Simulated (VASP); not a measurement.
# Y3PbC (Pm-3m) in VASP: further runs, part 2 of 2

VASP 6.6.1. Earlier steps stand in the parts before.

## Step 3: Relaxation of volume and atoms at fixed shape, PBEsol

This run uses another cell than the first one, of 23.67 Å³/atom.

INCAR

```
  ALGO = Normal
  EDIFF = 1E-7
  EDIFFG = -0.01
  ENCUT = 600
  GGA = PS
  GGA_COMPAT = F
  IBRION = 2
  ISIF = 8
  ISMEAR = 0
  LASPH = T
  LCHARG = F
  LREAL = F
  LWAVE = F
  NELM = 120
  NELMIN = 4
  NSW = 80
  PREC = Accurate
  SIGMA = 0.1
```

KPOINTS

```
k-points
0
Gamma
  5 5 5
```

POSCAR

```
Y3PbC
1.0
    4.9095350000      0.0000000000      0.0000000000
    0.0000000000      4.9095350000      0.0000000000
    0.0000000000      0.0000000000      4.9095350000
Y Pb C
3 1 1
Direct
    0.5000000000      0.0000000000      0.5000000000
    0.0000000000      0.5000000000      0.5000000000
    0.5000000000      0.5000000000      0.0000000000
    0.0000000000      0.0000000000      0.0000000000
    0.5000000000      0.5000000000      0.5000000000
```

Potentials or basis: VASP PAW PBE potentials, release 64 (Y_sv, Pb_d, C).

Command:

```bash
> cat potpaw_PBE.64/Y_sv/POTCAR potpaw_PBE.64/Pb_d/POTCAR potpaw_PBE.64/C/POTCAR > POTCAR
> mpirun -np 1 vasp_std > vasp.out
```

OUTCAR:

```text
EDIFF = 1E-7
   EDIFFG = -0.01
   ENCUT = 600
   GGA = PS
   IBRION = 2
   ISIF = 8
   ISMEAR = 0
   LASPH = T
   LREAL = F
   NELM = 120
   NELMIN = 4
   NSW = 80
   PREC = Accurate

 ion  position               nearest neighbor table
   1  0.500  0.000  0.500-   5 2.45   5 2.45   4 3.47   2 3.47   3 3.47   4 3.47   2 3.47   3 3.47
                             3 3.47   3 3.47   2 3.47   4 3.47   4 3.47   2 3.47
   2  0.000  0.500  0.500-   5 2.45   5 2.45   4 3.47   1 3.47   3 3.47   4 3.47   1 3.47   4 3.47
                             4 3.47   1 3.47   3 3.47   3 3.47   3 3.47   1 3.47
   3  0.500  0.500  0.000-   5 2.45   5 2.45   4 3.47   1 3.47   1 3.47   2 3.47   2 3.47   1 3.47
                             4 3.47   1 3.47   2 3.47   4 3.47   2 3.47   4 3.47
   4  0.000  0.000  0.000-   1 3.47   2 3.47   3 3.47   1 3.47   2 3.47   2 3.47   3 3.47   2 3.47
                             1 3.47   3 3.47   1 3.47   3 3.47
   5  0.500  0.500  0.500-   1 2.45   2 2.45   3 2.45   3 2.45   1 2.45   2 2.45

  LATTYP: Found a simple cubic cell.
 ALAT       =     4.9095350000

  Lattice vectors:

 A1 = (   4.9095350000,   0.0000000000,   0.0000000000)
 A2 = (   0.0000000000,   4.9095350000,   0.0000000000)
 A3 = (   0.0000000000,   0.0000000000,   4.9095350000)

Analysis of symmetry for initial positions (statically):
=====================================================================
 Subroutine PRICEL returns:
 Original cell was already a primitive cell.

 Routine SETGRP: Setting up the symmetry group for a
 simple cubic supercell.

 Subroutine GETGRP returns: Found 48 space group operations
 (whereof 48 operations were pure point group operations)
 out of a pool of 48 trial point group operations.

The static configuration has the point symmetry O_h .

Analysis of symmetry for dynamics (positions and initial velocities):
=====================================================================
 Subroutine PRICEL returns:
 Original cell was already a primitive cell.

 Routine SETGRP: Setting up the symmetry group for a
 simple cubic supercell.

 Subroutine GETGRP returns: Found 48 space group operations
 (whereof 48 operations were pure point group operations)
 out of a pool of 48 trial point group operations.

The dynamic configuration has the point symmetry O_h .
[... 104 lines left out ...]
   EFERMI =   0.00;   METHOD = LEGACY
   ISMEAR =     0;   SIGMA  =   0.10  broadening in eV -4-tet -1-fermi 0-gaus
   EFERMI_NEDOS =   21; number of points for ismear=-14 and -15
   IALGO  =     38    algorithm
   IMIX   =      4    mixing-type and parameters
     AMIX     =   0.40;   BMIX     =  1.00
     AMIX_MAG =   1.60;   BMIX_MAG =  1.00
  volume/ion in A,a.u.               =      23.67       159.72
  Fermi-wavevector in a.u.,A,eV,Ry     =   1.236587  2.336810 20.805299  1.529146
  Thomas-Fermi vector in A             =   2.371189
   LORBIT       =      0    0 simple, 1 ext, 2 COOP (PROOUT), +10 PAW based schemes
   GGA     = PS    functional components
   LHFCALC =     F    Hartree Fock is set to
   AEXX    =    0.0000 exact exchange contribution
   IVDW    =     0    specifies the selected vdW correction
   LEPSILON=     F    determine dielectric tensor
   LRPA    =     F    only Hartree local field effects (RPA)
 conjugate gradient relaxation of ions
 non-spin polarized calculation
 Gauss-broadening in eV      SIGMA  =   0.10
  energy-cutoff  :      600.00
  volume of cell :      118.34
 maximum number of plane-waves:      3975
 NGX is ok and might be reduce to    40
   NGX = 19   NGY = 19   NGZ = 19

--------------------------------------- Ionic step        1  -------------------------------------------

 number of electron      50.9999992 magnetization

 Free energy of the ion-electron system (eV)
  ---------------------------------------------------
  ext. energy  EPLUGINS =         0.00000000
  ---------------------------------------------------
  free energy    TOTEN  =       -37.28338052 eV

  energy without entropy =      -37.27178328  energy(sigma->0) =      -37.27758190

------------------------ aborting loop because EDIFF is reached ----------------------------------------

  FORCE on cell =-STRESS in cart. coord.  units (eV):
  Direction    XX          YY          ZZ          XY          YZ          ZX
  --------------------------------------------------------------------------------------
  -------------------------------------------------------------------------------------
  Total       -1.8267689     -1.8267689     -1.8267689      0.0000000      0.0000000     -0.0000000
  in kB      -24.7327904    -24.7327904    -24.7327904      0.0000000      0.0000000     -0.0000000
  external PRESSURE =     -24.7327904 kB  Pullay stress =       0.0000000 kB
[... 65 lines left out ...]
--------------------------------------- Ionic step        3  -------------------------------------------

 number of electron      50.9999999 magnetization

 Free energy of the ion-electron system (eV)
  ---------------------------------------------------
  ext. energy  EPLUGINS =         0.00000000
  ---------------------------------------------------
  free energy    TOTEN  =       -37.31254216 eV

  energy without entropy =      -37.30041844  energy(sigma->0) =      -37.30648030

 E-fermi :   5.3402     XC(G=0): -10.5635

 val. band max:        5.3149883441   @ k =   0.2000   0.2000   0.2000
 cond. band min:       5.5280149491   @ k =   0.4000   0.2000   0.0000
 fundamental gap:      0.2130266049
 Fermi energy:         5.3401675761

 k-point     1 :       0.0000    0.0000    0.0000
  band No.  band energies     occupation
      1     -37.1406      2.00000
      2     -37.0211      2.00000
      3     -37.0211      2.00000
      4     -17.4856      2.00000
      5     -17.4856      2.00000
      6     -17.4856      2.00000
[... 351 lines left out ...]
  FREE ENERGIE OF THE ION-ELECTRON SYSTEM (eV)
  ---------------------------------------------------
  free  energy   TOTEN  =       -37.3125421555 eV

  energy  without entropy=      -37.3004184441  energy(sigma->0) =      -37.30648030

 reached required accuracy - stopping structural energy minimisation
```

Run time: 2.3 min. Hardware: 1 thread of Intel Xeon 8481C, shared host; peak memory 0.28 GiB.

Results:

```
Free energy                           : -37.3125 eV
Relaxed volume                        : 22.93 Å³/atom
Relaxed cell                          : a = 4.858 Å, b = 4.858 Å, c = 4.858 Å, α = 90.00°, β = 90.00°, γ = 90.00°
Space group after relaxing (to 0.1 Å) : Pm-3m (No. 221)
Energy gained by relaxing             : 5.8 meV/atom
Ionic steps                           : 3
Pressure after relaxing               : 0.0 GPa
Band gap on the k mesh                : zero (an odd number of electrons rules out a gap without spin polarisation)
```

The path:
| step | energy change (eV) | largest force (eV/Å) | pressure (GPa) | volume (Å³) |
| --- | --- | --- | --- | --- |
| 1 | 0.0000 | 0.0000 | -2.47 | 118.34 |
| 2 | -0.0149 | 0.0000 | 1.89 | 112.19 |
| 3 | -0.0292 | 0.0000 | -0.01 | 114.66 |

Final structure:
```cif
data_structure
_symmetry_space_group_name_H-M 'P 1'
_symmetry_Int_Tables_number 1
_cell_length_a 4.8581
_cell_length_b 4.8581
_cell_length_c 4.8581
_cell_angle_alpha 90.000
_cell_angle_beta 90.000
_cell_angle_gamma 90.000
_cell_volume 114.66
loop_
_atom_site_label
_atom_site_type_symbol
_atom_site_fract_x
_atom_site_fract_y
_atom_site_fract_z
_atom_site_occupancy
Y1 Y 0.50000 0.00000 0.50000 1
Y2 Y 0.00000 0.50000 0.50000 1
Y3 Y 0.50000 0.50000 0.00000 1
Pb1 Pb 0.00000 0.00000 0.00000 1
C1 C 0.50000 0.50000 0.50000 1
```

Caveat: the PAW data sets were made with another functional, which shifts forces and pressure a little; spin-orbit coupling is left out, which moves the levels of the heavy elements.

The gap in the log of VASP goes by the Fermi energy; the results here count the filled bands.